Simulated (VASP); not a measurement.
# AlAs: from the relaxed cell to its vibrations, part 2 of 2

What lattice, stiffness and vibrations does AlAs have at one level of theory? The starting structure is a measured crystal structure from the Crystallography Open Database. All runs use LDA.

VASP 6.6.1.

So far. Step 3 (Elastic constants): The elastic tensor has C11 = 112.5, C12 = 57.2, C44 = 53.7 GPa; its Hill averages are a bulk modulus of 75.6 and a shear modulus of 41.1 GPa. Step 4 (Modes of the relaxed cell): The zone-centre modes at 22.404 Å³ an atom are T2 358.8 cm⁻¹.

## 5. Modes at 0.97 of that volume (continued)

Level of this step: LDA; plane waves and PAW (As, Al) (VASP).

From OUTCAR (step 5):

```text
  Total        0.6616751      0.6616751      0.6616751     -0.0000000      0.0000000     -0.0000000
  in kB       24.3909321     24.3909321     24.3909321     -0.0000000      0.0000000     -0.0000000
  external PRESSURE =      24.3909321 kB  Pullay stress =       0.0000000 kB

 POSITION                                       TOTAL-FORCE (eV/Angst)
 -----------------------------------------------------------------------------------
      4.18591      4.18591      4.18591        -0.000000     -0.000000     -0.000000
      0.00000      0.00000      0.00000         0.000000      0.000000      0.000000
 -----------------------------------------------------------------------------------
    total drift:                               -0.000000     -0.000000     -0.000000

 MACROSCOPIC STATIC DIELECTRIC TENSOR (including local field effects in DFT)
 ------------------------------------------------------
           9.296128     0.000000    -0.000000
           0.000000     9.296128     0.000000
          -0.000000     0.000000     9.296128
 ------------------------------------------------------

 MACROSCOPIC STATIC DIELECTRIC TENSOR IONIC CONTRIBUTION
 ------------------------------------------------------
           1.830953     0.000000    -0.000000
           0.000000     1.830953     0.000000
          -0.000000     0.000000     1.830953
 ------------------------------------------------------

[... 1 part as in an earlier step ...]

[... 1 further part left out ...]
```

The zone-centre modes at 21.732 Å³ an atom are T2 371.8 cm⁻¹.

## 6. Modes at 1.03 of that volume

Shape and positions were first relaxed at this volume, in a run that isn't shown.

File INCAR:

```
SYSTEM = AlAs
PREC = Accurate
ENCUT = 500
EDIFF = 1E-08
NELM = 100
ISMEAR = 0
SIGMA = 0.03
LREAL = .FALSE.
ALGO = Normal
GGA = CA
NBANDS = 10
LORBIT = 11
LWAVE = .FALSE.
LCHARG = .FALSE.
KPAR = 4
IBRION = 8
LEPSILON = .TRUE.
LPEAD = .TRUE.
ISIF = 2
```

File POSCAR:

```
AlAs
1.0
    0.0000000000      2.8470001975      2.8470001975
    2.8470001975      0.0000000000      2.8470001975
    2.8470001975      2.8470001975      0.0000000000
As Al
1 1
Direct
    0.7500000000      0.7500000000      0.7500000000
    0.0000000000      0.0000000000      0.0000000000
```

File KPOINTS:

```
Automatic mesh
0
Gamma
14 14 14
0 0 0
```

The projector-augmented-wave data sets are As and Al (LDA family, release 64).

Started as:

```bash
mpirun -np 4 vasp_std
```

Output:

```text
[... set-up lines as in an earlier step ...]
 entering main loop
       N       E                     dE             d eps       ncg     rms          rms(c)
DAV:   1     0.129937135733E+02    0.12994E+02   -0.29249E+03  2088   0.578E+02
DAV:   2    -0.986767712753E+01   -0.22861E+02   -0.21994E+02  2772   0.894E+01
DAV:   3    -0.108092322311E+02   -0.94156E+00   -0.94018E+00  2570   0.189E+01
DAV:   4    -0.108160474956E+02   -0.68153E-02   -0.68148E-02  2472   0.191E+00
[...]
DAV:  11    -0.105069114967E+02   -0.11630E-05   -0.25299E-06  2474   0.924E-03    0.538E-03
DAV:  12    -0.105069112016E+02    0.29512E-06   -0.14066E-06  2270   0.483E-03    0.134E-03
DAV:  13    -0.105069112035E+02   -0.18273E-08   -0.39372E-08  2416   0.131E-03
   1 F= -.10506911E+02 E0= -.10506911E+02  d E =-.197040E-15
 Linear response reoptimize wavefunctions to high precision
DAV:   1    -0.105069112013E+02    0.21471E-08   -0.67753E-09  2270   0.366E-04
DAV:   2    -0.105069112013E+02   -0.10971E-10   -0.12120E-10  1170   0.803E-05
 Linear response to external field (no local field effect), progress :
[...]
first order change of Fermi-energy  -0.17462E-02
 force on displaced ion       1 direction 1 :  -8.762  -0.000  -0.000
 Born effective charge ion    1 direction 1 :  -2.150   0.000   0.000
 Linear response progress:
  Degree of freedom:   2/  2
       N       E                     dE             d eps       ncg     rms          rms(c)
RMM:   1    -0.698528066744E-02   -0.69853E-02    0.10855E-03 20117   0.535E-01
RMM:   2    -0.588809742429E-02    0.10972E-02   -0.54812E-04 13270   0.135E-01    0.480E-02
RMM:   3    -0.581601267682E-02    0.72085E-04   -0.56116E-06 14145   0.241E-02    0.293E-02
RMM:   4    -0.577322458007E-02    0.42788E-04   -0.13390E-05 13893   0.195E-02    0.198E-03
RMM:   5    -0.576591192550E-02    0.73127E-05   -0.20172E-07 14609   0.266E-03    0.696E-04
RMM:   6    -0.576318462450E-02    0.27273E-05   -0.10369E-07 14576   0.835E-04    0.220E-04
RMM:   7    -0.576281371290E-02    0.37091E-06   -0.17250E-07 14613   0.211E-04    0.385E-05
RMM:   8    -0.576281764560E-02   -0.39327E-08    0.20065E-09 15046   0.332E-05    0.168E-05
 first order change of Fermi-energy   0.19356E-02
 force on displaced ion       2 direction 1 :  -8.765  -0.000  -0.000
 Born effective charge ion    2 direction 1 :   2.149   0.000   0.000
 Born effective charges drift removed
 Linear response finished
```

The job ended after 9 min (4 MPI ranks of AMD EPYC 7R43, shared host; peak memory 2.8 GiB; 35 min of CPU time).

From OUTCAR (step 6):

```text
  Total       -0.6090208     -0.6090208     -0.6090208      0.0000000      0.0000000     -0.0000000
  in kB      -21.1422021    -21.1422021    -21.1422021      0.0000000      0.0000000     -0.0000000
  external PRESSURE =     -21.1422021 kB  Pullay stress =       0.0000000 kB

 POSITION                                       TOTAL-FORCE (eV/Angst)
 -----------------------------------------------------------------------------------
      4.27050      4.27050      4.27050        -0.000000     -0.000000      0.000000
      0.00000      0.00000      0.00000         0.000000      0.000000     -0.000000
 -----------------------------------------------------------------------------------
    total drift:                                0.000000      0.000000      0.000000

 MACROSCOPIC STATIC DIELECTRIC TENSOR (including local field effects in DFT)
 ------------------------------------------------------
           9.638644     0.000000    -0.000000
           0.000000     9.638644     0.000000
           0.000000    -0.000000     9.638644
 ------------------------------------------------------

 MACROSCOPIC STATIC DIELECTRIC TENSOR IONIC CONTRIBUTION
 ------------------------------------------------------
           2.070405     0.000000    -0.000000
           0.000000     2.070405     0.000000
          -0.000000     0.000000     2.070405
 ------------------------------------------------------

[... 1 part as in an earlier step ...]

[... 1 further part left out ...]
```

The zone-centre modes at 23.076 Å³ an atom are T2 346.6 cm⁻¹.

## 7. All runs side by side

```tsv
run	volume (Å³/atom)	T2	core minutes
relaxation	22.404	-	0.36
elastic constants	22.404	-	23.7
modes of the relaxed cell	22.404	358.8	34.8
modes at 0.97 of that volume	21.732	371.8	34.6
modes at 1.03 of that volume	23.076	346.6	35.8
```

Modes are in cm⁻¹, degenerate ones as one, matched by symmetry and order. A number in brackets counts the listed modes of one symmetry from the lowest. The symmetry labels come from an automatic analysis and can be wrong where levels nearly coincide. Core minutes are wall time times ranks of the run shown, on a shared host.

## 8. Results

| Property | Result |
| --- | --- |
| relaxed volume | 22.40 Å³/atom |
| bulk modulus from two volumes | 76.0 GPa |
| Hill shear modulus | 41.1 GPa |
| mode T2 | 358.8 cm⁻¹ |
| Grüneisen parameter of T2 | 1.17 |

At the LDA level AlAs relaxes to 22.40 Å³ an atom. The bulk modulus is 76.0 GPa from the pressures at two volumes and 75.6 GPa as the Hill average of the elastic tensor, so the two routes agree. The mode Grüneisen parameters, from the cells at 0.97 and 1.03 of the volume, come to 1.17 (T2). The dielectric constants and Born charges in the logs aren't compared here; at a small gap they can be far off, and in a run without a gap they mean nothing. The frequencies are harmonic, and the splitting of polar modes by their long-range field is left out. All values are for a static lattice. Further runs on this material are not shown.

[Lines on the potential files, build, host, timing and source positions are cut from VASP's logs without a mark.]

[Logs are printed without paths, hosts, clocks, repeated set-up lines and the standing remarks that a program may print on its own settings, such as how far it seeks lower states.]

[Hosts, paths, dates, database ids (printed as entryN), source tags and the programs' standing remarks are cut or masked in the printed files.]
